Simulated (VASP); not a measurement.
The system is NaMnCl3.

```
CELL_PARAMETERS angstrom
3.29550 1.90266 6.20900
-3.29550 1.90266 6.20900
0.00000 -3.80532 6.20900
ATOMIC_POSITIONS crystal
Mn 0.65930 0.65930 0.65930
Mn 0.34070 0.34070 0.34070
Cl 0.28310 0.93280 0.55100
Cl 0.93280 0.55100 0.28310
Cl 0.55100 0.28310 0.93280
Cl 0.71690 0.06720 0.44900
Cl 0.06720 0.44900 0.71690
Cl 0.44900 0.71690 0.06720
Na 0.85510 0.85510 0.85510
Na 0.14490 0.14490 0.14490
```

* Program: VASP 6.6.1
* Task: single point
* Functional: PBE
* Potentials or basis: VASP PAW PBE potentials, release 64 (Mn_pv, Cl, Na_pv)
* Cutoff: 520 eV
* k mesh: 5 × 5 × 5
* Occupations: fermi-dirac, width 0.05 eV
* Spin: collinear spin, ferromagnetic start
* Starting moments: [4.0, 4.0, 0.0, 0.0, 0.0, 0.0, 0.0, 0.0, 0.0, 0.0] μB

On this cell: pressure 0.6 GPa; largest force 0.099 eV/Å; net moment 10.00 μB per cell; site moments Mn +4.46; Cl +0.06; Na +0.00 μB; band gap on the k mesh 2.28 eV, direct.

The same run follows on a disturbed copy (atoms moved at random, drawn with an rms of 0.05 Å):

```xyz
10
Lattice="3.2955 1.9027 6.2090 -3.2955 1.9027 6.2090 0.0000 -3.8053 6.2090" Properties=species:S:1:pos:R:3 pbc="T T T"
Mn   -0.0127   -0.0006   12.2998
Mn    0.0248   -0.0297    6.3399
Cl   -2.2017    0.2144   11.0203
Cl    1.2862    1.6850   10.9760
Cl    0.8875   -1.9856   10.9761
Cl    2.1430   -0.2249    7.6672
Cl   -1.1953   -1.7704    7.6643
Cl   -0.8685    1.9321    7.6472
Na    0.0078    0.0518   15.8888
Na    0.0202    0.0887    2.7347
```

Question: What changes?

Answer: The energy moves by +4.0 meV/atom; pressure 0.8 GPa; largest force 0.327 eV/Å; net moment 10.00 μB per cell; site moments Mn +4.47, +4.45; Cl +0.07, +0.06; Na +0.00 μB; band gap on the k mesh 2.21 eV, indirect (least direct gap 2.22 eV).

Forces in eV/Å, atoms in the order of the input:
```
Mn   0.060 -0.063 -0.015
Mn  -0.108  0.112  0.074
Cl   0.308 -0.086 -0.066
Cl  -0.173  0.071  0.003
Cl  -0.037  0.122  0.087
Cl   0.116 -0.002 -0.021
Cl  -0.280  0.126 -0.081
Cl   0.061  0.076 -0.024
Na   0.020 -0.142  0.019
Na   0.033 -0.214  0.023
```

Stress tensor (GPa, compression positive):
```
 0.73 -0.14 -0.01
-0.14  0.73  0.03
-0.01  0.03  0.80
```

Caveats: an odd mesh through Γ misses points on the zone boundary, where band edges often lie; only a ferromagnetic start was run, and an antiferromagnetic order may lie lower in energy.

Of two timed runs behind this (PBE single point; inputs of 10 atoms), the shorter took 9.5 min of wall time and the longer 22 min, on one MPI rank of Intel Xeon 6975P-C (Granite Rapids). Launch command: `mpirun -np 1 vasp_std > vasp.out`. The hosts were shared, so the times are rough.
